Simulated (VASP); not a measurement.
VMo, 2 atoms in the cell. Symmetry: Cmmm, No. 65, orthorhombic system. Conventional cell: a = 3.085 Å, b = 4.437 Å, c = 4.260 Å, α = 90.00°, β = 90.00°, γ = 90.00°. Mo (site symmetry mmm) is surrounded by 4 V at 2.63 Å and 4 Mo at 2.70 Å. V (site symmetry mmm) has 4 Mo at 2.63 Å and 4 V at 2.70 Å as nearest neighbours. The cell comes from a database or a generator and needn't be the stable form of this composition. The cell isn't the ideal one: W -> V on all its sites, cell and atoms relaxed.

```yaml
Program: VASP 6.6.1
Task: single point
Functional: PBE
Potentials_or_basis: VASP PAW PBE potentials, release 64 (Mo_sv, V_sv)
Cutoff: 520 eV
k_mesh: 16 × 16 × 10
Occupations: gaussian, width 0.1 eV
Spin: no spin polarisation
Dipole_correction: no
Further_INCAR_settings: ALGO = Fast; EDIFF = 1e-06; NBANDS = 20
```

Potentials or basis: VASP PAW PBE potentials, release 64 (Mo_sv, V_sv).

Launch:

```sh
$ cat potpaw_PBE.64/Mo_sv/POTCAR potpaw_PBE.64/V_sv/POTCAR > POTCAR
$ mpirun -np 1 vasp_std > vasp.out
```

Hardware: 1 thread of Intel(R) Xeon(R) 6975P-C (Granite Rapids) (shared host).

Task: Estimate the wall time of this run.

Result: It took 90 s on 1 thread of Intel(R) Xeon(R) 6975P-C (Granite Rapids), on a shared host, peak memory 0.34 GiB. Counts: scf iterations 16, k points 438.
